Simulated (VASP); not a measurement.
YCoC, 3 atoms in the cell. The structure is tetragonal, space group P4/mmm (No. 123). The conventional cell has a = 3.568 Å, b = 3.568 Å, c = 3.619 Å, α = 90.00°, β = 90.00°, γ = 90.00°. Y (site symmetry 4/mmm) is surrounded by 4 C at 2.52 Å. Co (site symmetry 4/mmm) has 2 C at 1.81 Å as nearest neighbours. C (site symmetry 4/mmm) is surrounded by 2 Co at 1.81 Å. The cell comes from a database or a generator and needn't be the stable form of this composition.

| Item | Value |
| --- | --- |
| Program | VASP 6.6.1 |
| Task | single point |
| Functional | PBE |
| Potentials or basis | VASP PAW PBE potentials, release 64 (Y_sv, Co, C) |
| Cutoff | 520 eV |
| k mesh | 4 × 4 × 4 |
| Occupations | gaussian, width 0.1 eV |
| Spin | collinear spin, typed start |
| Starting moments | [0.0, 3.0, 0.0] μB |
| Dipole correction | no |
| Further INCAR settings | ALGO = Normal; EDIFF = 1e-06; NBANDS = 23 |

Potentials or basis: VASP PAW PBE potentials, release 64 (Y_sv, Co, C).

Run with:

```bash
$ cat potpaw_PBE.64/Y_sv/POTCAR potpaw_PBE.64/Co/POTCAR potpaw_PBE.64/C/POTCAR > POTCAR
$ mpirun -np 1 vasp_std > vasp.out
```

Hardware: 1 thread of Intel(R) Xeon(R) Platinum 8259CL CPU @ 2.50GHz (Skylake/Cascade Lake) (shared host).

Task: Estimate the wall time of this run.

Result: Run time: 74 s on 1 thread of Intel(R) Xeon(R) Platinum 8259CL CPU @ 2.50GHz (Skylake/Cascade Lake) (shared host), peak memory 0.21 GiB. Counts: scf iterations 26, k points 18.
